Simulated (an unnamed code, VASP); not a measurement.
## ZnGa47O72: VASP beside the unnamed code

Wanted: the spread between two codes on one cell, functional and k mesh. The cell is taken from a series of runs on this material, whose earlier steps may have relaxed, scaled, displaced or heated it; both programs get it as it stands.

Main program and level: unnamed code; plane waves, with VASP 6.6.1 beside it; PBE0 form with 15 % exact exchange.

**1. The starting structure**

The cell holds 120 atoms: 47 Ga, 72 O and 1 Zn. Its edges and angles: a = 12.456 Å, b = 9.250 Å, c = 11.754 Å, α = 90.0°, β = 103.7°, γ = 90.0°. It derives from Ga2O3 (Ga2O3 (C2/m)). Nearest the centre at fractional (0.504, 0.667, 0.372): O97 at 0.08 Å, Ga24 at 1.85 Å, Ga39 at 1.88 Å, Zn120 at 1.96 Å, O98 at 2.80 Å, O106 at 2.94 Å, O82 at 2.94 Å, O93 at 2.98 Å. The cell carries charge −1.

**2. VASP: single point, PBE0 form with 15 % exact exchange**

With cell and atoms fixed, the geometry can't cause a difference; cores, projectors, grids and the points listed under the comparison can.

Lines of VASP's logs that name or quote its potential files are left out.

The run reads the wave functions of an earlier VASP run, which isn't shown here.

File INCAR:

```
SYSTEM = ZnGa47O72
PREC = Accurate
ENCUT = 520
EDIFF = 1E-06
NELM = 100
ISMEAR = -1
SIGMA = 0.01
LREAL = Auto
ALGO = Normal
LHFCALC = .TRUE.
AEXX = 0.15
GGA = PE
LASPH = .TRUE.
NELECT = 1056
NBANDS = 612
PRECFOCK = Fast
LORBIT = 11
LWAVE = .FALSE.
LCHARG = .FALSE.
ISIF = 2
```

File POSCAR:

```
ZnGa47O72
1.0
   12.4559539913      0.0000000000      0.0134573190
    0.0000000000      9.2496623056      0.0000000000
   -2.7954349481      0.0000000000     11.4171539369
Ga O Zn
47 72 1
Direct
    0.3423700000      0.0085700000      0.3312000000
    0.8416600000      0.1662000000      0.3430300000
[... 1 atom line left out ...]
    0.6587500000      0.0001800000      0.1581500000
[... 3 atom lines left out ...]
    0.5891700000      0.1672900000      0.3975400000
[... 3 atom lines left out ...]
    0.6608200000      0.0012000000      0.6584700000
[... 4 atom lines left out ...]
    0.3414700000      0.3354300000      0.3425100000
    0.8419100000      0.4994900000      0.3428900000
    0.1574200000      0.5005400000      0.1562500000
    0.6585500000      0.3331800000      0.1573300000
    0.4107500000      0.4981600000      0.1025300000
[... 2 atom lines left out ...]
    0.5899000000      0.5012500000      0.3981500000
[... 3 atom lines left out ...]
    0.6589300000      0.3332800000      0.6577600000
    0.4102600000      0.4977300000      0.6013900000
[... 3 atom lines left out ...]
    0.8422500000      0.8328100000      0.3426400000
    0.1575800000      0.8320900000      0.1589500000
    0.6577600000      0.6657700000      0.1586700000
    0.4111300000      0.8339900000      0.1047100000
[... 2 atom lines left out ...]
    0.5927400000      0.8336500000      0.3987000000
[... 3 atom lines left out ...]
    0.6601100000      0.6660200000      0.6577000000
    0.4194800000      0.8343300000      0.6192500000
[... 4 atom lines left out ...]
    0.5047200000      0.9986400000      0.3727200000
    0.4966500000      0.0003900000      0.1299500000
[... 3 atom lines left out ...]
    0.1755100000      0.9988100000      0.2862600000
[... 7 atom lines left out ...]
    0.4986200000      0.0019500000      0.6319300000
[... 10 atom lines left out ...]
    0.5053500000      0.3341700000      0.3703700000
    0.4970000000      0.3327300000      0.1284200000
[... 1 atom line left out ...]
    0.3224600000      0.4885100000      0.2106700000
[... 2 atom lines left out ...]
    0.6751500000      0.5000800000      0.2840600000
[... 1 atom line left out ...]
    0.6585600000      0.5003800000      0.0548400000
    0.3373600000      0.4909700000      0.4478700000
[... 3 atom lines left out ...]
    0.4969900000      0.3323800000      0.6304000000
[... 6 atom lines left out ...]
    0.6604300000      0.4994100000      0.5559200000
[... 3 atom lines left out ...]
    0.5091100000      0.6693700000      0.3761400000
    0.4945300000      0.6660300000      0.1311400000
[... 1 atom line left out ...]
    0.3248600000      0.8438500000      0.2158100000
    0.8253400000      0.6662300000      0.2165700000
    0.1683900000      0.6675300000      0.2785600000
    0.6759900000      0.8340600000      0.2842000000
    0.1601900000      0.6673700000      0.0536000000
    0.6591500000      0.8325000000      0.0562900000
    0.3426600000      0.8430900000      0.4558500000
    0.8409100000      0.6661800000      0.4455800000
[... 2 atom lines left out ...]
    0.4964400000      0.6652900000      0.6289300000
[... 2 atom lines left out ...]
    0.8260700000      0.6664600000      0.7163800000
[... 3 atom lines left out ...]
    0.6609100000      0.8345600000      0.5569200000
[... 2 atom lines left out ...]
    0.3422700000      0.6572900000      0.3352100000
```

File KPOINTS:

```
Automatic mesh
0
Gamma
1 1 1
0 0 0
```

PAW data sets: Ga_d, O and Zn (PBE family, release 64).

Started as:

```bash
> export OMP_NUM_THREADS=3
> mpirun -np 1 vasp_gam
```

Numbers of over 12 decimals in the logs are rounded to 6 here.

Log:

```text
[banner, memory and clock lines left out]
running    1 mpi-ranks, on    1 nodes
[...]
Offloading initialized ...    1 GPUs detected
[...]
LDA part: xc-table for (Slater+PW92), standard interpolation
 found WAVECAR, reading the header
 POSCAR, INCAR and KPOINTS ok, starting setup
[...]
reading WAVECAR
 the WAVECAR file was read successfully
 initial charge from wavefunction
 entering main loop
       N       E                     dE             d eps       ncg     rms          rms(c)
DAV:   1    -0.848550560999E+03   -0.84855E+03   -0.10819E+01  1664   0.171E+01    0.261E+00
DAV:   2    -0.848717144666E+03   -0.16658E+00   -0.29335E+00  1528   0.561E+00    0.160E+00
DAV:   3    -0.848733152048E+03   -0.16007E-01   -0.60266E-01  1568   0.221E+00    0.116E+00
DAV:   4    -0.848725464527E+03    0.76875E-02   -0.80346E-02  1424   0.147E+00    0.712E-01
[...]
DAV:  12    -0.848722008221E+03    0.85960E-06   -0.41658E-05  1376   0.318E-02    0.112E-02
DAV:  13    -0.848722008073E+03    0.14834E-06   -0.22241E-05  1272   0.180E-02    0.708E-03
DAV:  14    -0.848722007874E+03    0.19915E-06   -0.95736E-06  1080   0.159E-02
   1 F= -.84872201E+03 E0= -.84872201E+03  d E =-.270593E-12
```

From OUTCAR (step 2):

```text
  FREE ENERGIE OF THE ION-ELECTRON SYSTEM (eV)
  ---------------------------------------------------
  free  energy   TOTEN  =      -848.7220078736 eV

  energy  without entropy=     -848.7220078736  energy(sigma->0) =     -848.72200787
```

The run ends at a pressure of -1.66 GPa, with forces up to 3.5 eV/Å.

**3. The unnamed code: single point, PBE0 form with 15 % exact exchange**

The unnamed code runs on its PAW soft_1 files.

The same cell, functional, mesh and smearing now go to the unnamed code.

File input.yaml:

```yaml
crystal:
  checkpoint: "../q0_M1.hrelax_smeared.run"
  host: checkpoint
total_charge: -1
basis:
  ecutwfc: 420
  xc_grid: 2
hamiltonian:
  xc: { preset: pbe0, exx: 0.15 }
  pseudopotentials: { kind: paw, paw: { folder: soft_1 } }
kpoints:
  mp_grid: { grid: [1, 1, 1] }
scf:
  occupations: { method: fermi_dirac, width: 0.01 }
  max_iter: 100
output:
  forces: true
  charged_corrections:
    epsilon: [4.21, 4.32, 4.34]
    static_epsilon: [[11.66, 0.0, -0.38], [0.0, 12.04, 0.0], [-0.38, 0.0, 13.67]]
    defect_position: [0.504, 0.666667, 0.371655]
  eigenvalues: true
  eigenstates: { localisation: true }
checkpoint:
  write: "../q0_M1.hyb2.at_qm1.run"
  compress: false
  write_wavefunctions: false
  write_every: 100000
```

Started as:

```bash
> dft run input.yaml --threads 32 --pin off --max-ram 131891MiB --backend cuda --events-out ev --progress --plain --runs-dir out
```

Log:

```text
crystal.checkpoint: the structure is that of <dir>, a `relax` run, at its step 14: its result, under {"exchange":"pbe","correlation":"pbe","exx":{"coeff":0.233,"omega":null}} at a charge of 0 e; 120 atoms read, 0 with a starting moment; this deck's functional is {"exchange":"pbe","correlation":"pbe","exx":{"coeff":0.15,"omega":null}}; this deck's charge is -1 e; no density is read with it (checkpoint.read); crystal.s
Engine: dft, aarch64-unknown-linux-gnu
Pseudopotentials: kind: paw
Pseudopotential: Ga, paw, valence charge 13, recommended cutoff 420 eV (normal), soft_1/Ga.paw
Pseudopotential: O, paw, valence charge 6, recommended cutoff 420 eV (normal), soft_1/O.paw
Pseudopotential: Zn, paw, valence charge 12, recommended cutoff 420 eV (normal), soft_1/Zn.paw
Functional definition: unnamed
  parameter a_1 = 0.15
  exchange = (1 - a_1)*pbe_x + a_1*exact_x
  correlation = pbe_c
[...]
Crystal: 120 atoms, lattice volume = 1315.757 Å³
Basis set: ecut = 420 eV, 25765 PW (Γ), exchange–correlation on 180×128×160 points (8 copies of the dense FFT grid, shifted against one another)
Bands: 648, of which v1, the nominal top of the filled ones, is band 528 counted from 1 (527 counted from 0)
Symmetry: 1 space group operations
Space group: P1 (ITA 1), of the structure as read, at distance tolerance 1.1e-4 Å
k-points: 1
Non-local potential: Ga, projectors of the file, l = 0: 2, l = 1: 2, l = 2: 3, l = 3: 1
Non-local potential: O, projectors of the file, l = 0: 2, l = 1: 2, l = 2: 1
Non-local potential: Zn, projectors of the file, l = 0: 2, l = 1: 2, l = 2: 3, l = 3: 1
PAW form: soft (Blöchl's): semilocal exchange-correlation on the pseudo side does not see the compensation charge
PAW frozen core: Ga, regenerated for the run's functional, and the local potential with it (the file was generated under x = pbe(κ = 0.804, μ = 0.219515), c = pbe(β = 0.066725))
PAW frozen core: O, regenerated for the run's functional, and the local potential with it (the file was generated under x = pbe(κ = 0.804, μ = 0.219515), c = pbe(β = 0.066725))
PAW frozen core: Zn, regenerated for the run's functional, and the local potential with it (the file was generated under x = pbe(κ = 0.804, μ = 0.219515), c = pbe(β = 0.066725))
PAW one-centre angular grid: Ga, 590 points (default); XC on 64 Gauss nodes
PAW one-centre angular grid: O, 110 points (default); XC on 64 Gauss nodes
PAW one-centre angular grid: Zn, 590 points (default); XC on 64 Gauss nodes
Initial density: superposition of atomic densities (chi_scale 0.1, normalization cell, long waves kept (reshape's long-wave potential 0.10 eV rms))
Initial wavefunctions: pseudopotential atomic-orbital guess
[...]
Functional: x = pbe(κ = 0.804, μ = 0.219515), c = pbe(β = 0.066725), warm-up for x = 0.85 pbe(κ = 0.804, μ = 0.219515) + 0.15 exact, c = pbe(β = 0.066725)
SCF iter   1: F=—  HF=-222030.084427 eV  |Δ(HF+E_count)|=         —  Δρ=1.18e-1  dr2=8.89e1  Hψ=1815
preconditioner: auto → none  [insulator: Δε(μ)=1.777 eV  Ē_g=18.434 eV  σ=0.010 eV  W_gap=1.00  n_scr=398 (ndim 8)  ℏωp=33.3 eV  f_vac=0.000  D(μ)=0.00/eV (n_scr^D=0)]
SCF iter   2: F=—  HF=-222007.767431 eV  |Δ(HF+E_count)|=    2.23e1  Δρ=3.77e-2  dr2=9.07e0  Hψ=1759
[...]
SCF iter   8: F=-222004.798182 eV  HF=-222004.798182 eV  |Δ(HF+E_count)|=   1.86e-5  Δρ=2.43e-5  dr2=4.09e-6  Hψ=1685
SCF 1 stopped early in 8 iterations: F = -222004.798182 eV  dr2 = 4.09e-6
  greatest PAW one-centre occupation: 0.998 electrons in one spin orbital (limit 2), on the Ga atom at site 0 (counted from 0), in its partial waves of l = 2
[...]
Exchange kernel: α = 0.1500, full range, Wigner–Seitz truncation, v(0) = 4094.8441 eV·Å³, q-mesh 1×1×1, nearest image of the exchange supercell L = 9.25 Å, pair-density grid 60×45×54, without the augmentation charges, whose exchange is taken in its separable form (sized by the pseudopotential files, 81×64×80 at the most), smooth part of the exact exchange by density-matrix convolution of real orbitals (pair densities
Frozen-core exchange: fock
SCF iter   1: F=—  HF=-222017.048292 eV  |Δ(HF+E_count)|=         —  Δρ=1.10e-2  dr2=7.14e-1  Hψ=5316  reapply=1
preconditioner: auto → none  [insulator: Δε(μ)=2.063 eV  Ē_g=19.758 eV  σ=0.010 eV  W_gap=1.00  n_scr=398 (ndim 8)  ℏωp=33.3 eV  f_vac=0.026  D(μ)=0.00/eV (n_scr^D=0)]
SCF iter   2: F=—  HF=-222016.793692 eV  |Δ(HF+E_count)|=   2.55e-1  Δρ=2.29e-3  dr2=4.57e-2  Hψ=3782  reapply=1
[...]
SCF iter   8: F=-222016.973347 eV  HF=-222016.973347 eV  |Δ(HF+E_count)|=   1.46e-5  Δρ=1.16e-5  dr2=1.06e-5  Hψ=1273
SCF 2 stopped early in 8 iterations: F = -222016.973347 eV  dr2 = 1.06e-5
  Residual-converged pass: ⟨swp⟩=4.0  Hψ=1712  notcnv=0  max |occ|·‖R‖ = 6.0e-6 eV (tolerance 6.7e-6 eV)  dr2=1.06e-5  dr2_onsite=4.32e-7  max |Δocc| = 0.0e0
  greatest PAW one-centre occupation: 0.997 electrons in one spin orbital (limit 2), on the Ga atom at site 0 (counted from 0), in its partial waves of l = 2
hybrid outer 1: dexx = +1.694e-1 eV, tail = 2.77e-4 eV
[...]
Exchange kernel: α = 0.1500, full range, Wigner–Seitz truncation, v(0) = 4094.8441 eV·Å³, q-mesh 1×1×1, nearest image of the exchange supercell L = 9.25 Å, pair-density grid 60×45×54, without the augmentation charges, whose exchange is taken in its separable form (sized by the pseudopotential files, 81×64×80 at the most), smooth part of the exact exchange by density-matrix convolution of real orbitals (pair densities
Frozen-core exchange: fock
SCF iter   1: F=—  HF=-222016.969824 eV  |Δ(HF+E_count)|=         —  Δρ=2.46e-5  dr2=7.62e-6  Hψ=2356  reapply=1
[...]
SCF iter   2: F=—  HF=-222016.969827 eV  |Δ(HF+E_count)|=   3.87e-6  Δρ=9.92e-6  dr2=1.13e-6  Hψ=2163
SCF iter   3: F=—  HF=-222016.969832 eV  |Δ(HF+E_count)|=   4.86e-6  Δρ=6.34e-6  dr2=2.72e-7  Hψ=2043
SCF iter   4: F=-222016.969832 eV  HF=-222016.969832 eV  |Δ(HF+E_count)|=   9.05e-9  Δρ=3.18e-6  dr2=4.13e-8  Hψ=1439
SCF 3 converged in 4 iterations: F = -222016.969832 eV  dr2 = 4.13e-8
  Residual-converged pass: ⟨swp⟩=3.0  Hψ=1311  notcnv=0  max |occ|·‖R‖ = 3.1e-6 eV (tolerance 3.4e-6 eV)  dr2=4.05e-8  dr2_onsite=7.56e-9  max |Δocc| = 0.0e0
hybrid outer 2: dexx = +4.175e-6 eV, tail = 1.87e-7 eV, Δε = 8.00e-4 eV (about 2.39e-5 eV left of the loop's levels), ΔF = 2.44e-3 eV/Å (tail 2.76e-4)
hybrid SCF converged: 2 outer / 12 inner (+8 warm-up), last move |dexx| = 4.17e-6 eV, tail = 1.87e-7 eV
Stability not checked: this state was not tested for a lower state beside it, because the functional holds exact exchange (a hybrid, or Hartree-Fock), whose exchange loop this test does not read (fock_operator; see scf.lower_state_search)
Free energy (F): -222016.969831 eV
Frozen-core exchange: fock
Harris-Foulkes:  -222016.969831 eV  (|F-HF|=1.49e-8)
Internal energy: -222016.969831 eV  (E = F + TS)
E sigma→0 (E₀):  -222016.969831 eV
Fermi energy:    9.076821 eV
--- Per-component energies (eV) ---
  E_band       = -3459.685558
  E_kinetic    = 17573.745027
  E_local      = -87159.709690  (includes V_loc(G=0)·N_el)
  E_nonlocal   = 518.160737
  E_hartree    = 50126.010528
  E_xc         = -7008.555041
  E_vxc        = -7912.188255  (∫ρ·V_xc dr)
  E_exx        = -2495.294872  (= α·E_x^exact, valence–valence)
  E_paw        = -106406.746670  (= ΣΔE_a)
  E_vpaw       = -21741.134250  (= ΣTr[D̂ρ^β])
  E_aug_tail   = 0.045839  (compensation charges beyond the density's cutoff)
  E_ewald      = -87165.931569
  E_core_change = 1.305814  (= ΣΔE_core)
  E_smearing   = -0.000000  (= −TS)
  E_closure    = 0.000066  (closes the sum)
  E_deformation_potential = -16.364664  (in the stress; not in F)
  Σ components = -222016.969831   (vs F -222016.969831, Δ=-2.91e-11)
--- Forces (eV/Å), atoms counted from 1 ---
  atom   1  Ga    -0.34880844    -2.11148380     2.13900977
  atom   2  Ga     0.02996419    -0.02049661     0.01035513
  atom   3  Ga     0.11916630    -0.27504929     0.38046003
  atom   4  Ga    -0.16057031    -0.03310475     0.13097051
  atom   5  Ga    -0.12476847    -0.08861664     0.17156794
  atom   6  Ga     0.06453879    -0.01627292     0.08471557
  [... 114 more lines of this table ...]
  max |Σ_I F_I| component: 3.51e-5 eV/Å
--- Charged-cell corrections in eV (Makov–Payne, q = -1.000 e, ε = [4.210, 4.320, 4.340] of the electrons, [[11.660, 0.000, -0.380], [0.000, 12.040, 0.000], [-0.380, 0.000, 13.670]] with the ions) ---
  F (periodic)     = -222016.969831  (uncorrected; the corrections below are reported, never added to it)
  E_corr1          = +0.425530  (monopole, q²α_M/2ε̄L, of the cell on which ε is isotropic)
  F Makov-Payne    = n/a  (the rows are of the electrons' constant alone; dft place-levels tells what screens the charge)
  no potential alignment in this run, which stands beside a crystal: run the host's input off dft write-host-input, and read the two finished runs by dft place-levels (neither reads a slab, a wire or a sheet, whose cell leaves a vacuum)
--- Band table (eV) ---
  k-point 0: bands = ["-13.1385", "-12.8845", "-12.7846", "-12.6965", "-12.6151", "-12.5126", "-12.5101", "-12.4180", "-12.3838", "-12.3434", "-12.3257", "-12.2766", "-12.2607", "-12.2287", "-12.2257"
```

Run time: 10 s. Hardware: 1 × NVIDIA GB200 with 32 threads of Arm Neoverse V2, shared host; peak memory 2.9 GiB.

Reading the cycles: dr2 is the Hartree energy of the density residual (eV), the measure of convergence; HF is the Harris–Foulkes estimate of the energy, which meets the free energy F at convergence.

**4. Comparison**

Known differences besides the potentials themselves: exact exchange at q = 0 is treated differently, which shows on coarse meshes; VASP keeps PBE cores, the unnamed code makes them for the functional; the cutoff is 420 eV in the unnamed code and 520 eV in VASP (PREC = Accurate, projectors in real space); VASP takes a coarser grid for exact exchange (PRECFOCK = Fast). Total energies have different zeros and are not compared.

Compared:

| quantity | unnamed code | VASP | difference |
| --- | --- | --- | --- |
| gap on the k mesh (eV) | 1.936 | 1.931 | +0.005 |

Forces on 9 of the 120 atoms, those with the largest forces and the largest differences (eV/Å; atoms numbered as in POSCAR):

| atom | unnamed code x, y, z | VASP x, y, z |
| --- | --- | --- |
| Ga1 | -0.349, -2.111, 2.139 | -0.336, -2.128, 2.156 |
| Ga39 | -0.968, -0.014, 0.139 | -0.973, -0.018, 0.149 |
| Ga44 | -0.806, 0.131, -3.448 | -0.807, 0.126, -3.442 |
| O49 | 0.845, 0.565, -0.159 | 0.834, 0.568, -0.167 |
| O62 | 0.638, 0.613, 0.573 | 0.644, 0.610, 0.586 |
| O82 | -0.120, -0.394, -0.017 | -0.150, -0.403, 0.008 |
| O93 | 0.239, -0.132, 0.141 | 0.264, -0.137, 0.130 |
| O110 | 0.588, -0.643, 0.564 | 0.595, -0.636, 0.579 |
| Zn120 | -0.116, 1.438, 1.291 | -0.116, 1.471, 1.300 |

The forces differ by 9.2 meV/Å r.m.s., which is 2.6 % of the r.m.s. force of 0.348 eV/Å (both taken over all components). A gap on the mesh is an upper bound, since the band edges may lie between its points. The cell carries a charge of -1 e against a uniform background, so its pressure also hangs on how the neutralising background is counted, and in a defect's cell a gap may be the spacing between its levels.

**5. Results**

- r.m.s. force difference (single point, PBE0 form with 15 % exact exchange): 2.6 % of the r.m.s. force

The r.m.s. force difference is 2.6 % of the r.m.s. force (single point, PBE0 form with 15 % exact exchange), within the 3 % picked in this series as the mark of a large difference. Such differences can come from data sets, numerical settings and the points named under the comparisons, not from the functional's error against experiment.

[Lines on the potential files, build, host, timing and source positions are cut from VASP's logs without a mark.]

[Logs are printed without paths, hosts, clocks, repeated set-up lines and the standing remarks that a program may print on its own settings, such as how far it seeks lower states.]

[Hosts, paths, dates, database ids (printed as entryN), source tags and the programs' standing remarks are cut or masked in the printed files.]

[VASP runs that did not converge can be left out without a line of their own.]
